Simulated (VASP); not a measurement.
# ScF3 in VASP 6.6.1, single-point calculation

INCAR

```
LASPH = .TRUE.
LCHARG = .FALSE.
METAGGA = TPSS
NELM = 120
ISIF = 2
LREAL = .FALSE.
PREC = Accurate
SIGMA = 0.02
EDIFF = 1E-7
ENCUT = 450
NELECT = 33
NSW = 0
ISMEAR = -1
LWAVE = .FALSE.
IBRION = -1
NBANDS = 24
```

KPOINTS

```
KPOINTS created by Atomic Simulation Environment
0
Gamma
6 6 6
0 0 0
```

POSCAR

```
Sc F
 1.0000000000000000
     4.1780510242000002    0.0000000000000000    0.0000000000000000
     0.0000000000000000    4.1780510242000002    0.0000000000000000
     0.0000000000000000    0.0000000000000000    4.0102491599999999
 Sc  F
   1   3
Cartesian
  0.0000000000000000  0.0000000000000000  0.0000000000000000
  2.0890255120999996  0.0000000000000000  0.0000000000000000
  0.0000000000000000  2.0890255120999996  0.0000000000000000
  0.0000000000000000  0.0000000000000000  2.0051245799999995
```

The recommended PBE PAW datasets give the neutral cell 32 valence electrons.

Command

```
mpirun -np 1 vasp_std
```

Question: Predict the outcome of this run.

Answer: It converged. Results: pressure 12.5 GPa.

OSZICAR

```
N       E                     dE             d eps       ncg     rms          rms(c)
DAV:   1     0.379633423326E+03    0.37963E+03   -0.14527E+04  1928   0.123E+03
DAV:   2     0.432885307640E+01   -0.37530E+03   -0.35654E+03  2320   0.414E+02
DAV:   3    -0.315424168901E+02   -0.35871E+02   -0.34933E+02  2584   0.142E+02
DAV:   4    -0.326964167368E+02   -0.11540E+01   -0.11519E+01  2192   0.255E+01
DAV:   5    -0.327264104971E+02   -0.29994E-01   -0.29969E-01  2632   0.412E+00    0.137E+01
DAV:   6    -0.419473433361E+02   -0.92209E+01   -0.13116E+02  2144   0.115E+02    0.127E+01
DAV:   7    -0.401896030450E+02    0.17577E+01   -0.11095E+00  2864   0.128E+01    0.101E+01
DAV:   8    -0.386542746728E+02    0.15353E+01   -0.10073E+01  2936   0.291E+01    0.260E+00
DAV:   9    -0.387667208807E+02   -0.11245E+00   -0.31375E-01  2224   0.454E+00    0.193E+00
DAV:  10    -0.387892114483E+02   -0.22491E-01   -0.44021E-02  2080   0.206E+00    0.103E+00
DAV:  11    -0.387657642798E+02    0.23447E-01   -0.85880E-02  2976   0.325E+00    0.257E-01
DAV:  12    -0.387689016858E+02   -0.31374E-02   -0.40696E-03  2576   0.653E-01    0.383E-01
DAV:  13    -0.387665224462E+02    0.23792E-02   -0.64100E-03  2176   0.642E-01    0.197E-01
DAV:  14    -0.387659606180E+02    0.56183E-03   -0.58376E-03  2584   0.812E-01    0.314E-02
DAV:  15    -0.387660376354E+02   -0.77017E-04   -0.18554E-04  2960   0.140E-01    0.412E-02
DAV:  16    -0.387660354213E+02    0.22141E-05   -0.72475E-05  2480   0.775E-02    0.140E-02
DAV:  17    -0.387660364820E+02   -0.10607E-05   -0.14779E-05  2208   0.280E-02    0.416E-03
DAV:  18    -0.387660372080E+02   -0.72594E-06   -0.37245E-06  2560   0.173E-02    0.214E-03
DAV:  19    -0.387660368924E+02    0.31556E-06   -0.23990E-07  1744   0.639E-03    0.176E-03
DAV:  20    -0.387660366849E+02    0.20752E-06   -0.14855E-07  1488   0.493E-03    0.829E-04
DAV:  21    -0.387660367246E+02   -0.39745E-07   -0.29368E-08  1064   0.211E-03
   1 F= -.38766037E+02 E0= -.38763199E+02  d E =-.567641E-02
```

The cell is charged and sits in a uniform background.

On sound settings PBE gives a gap of 5.74 eV on its mesh and a pressure of -2.8 GPa for the intended cell.

Cost: the VASP run behind this (4 atoms in its input) took 3 min of wall time on one MPI rank of Intel Xeon Platinum 8488C. The host was shared with other jobs.
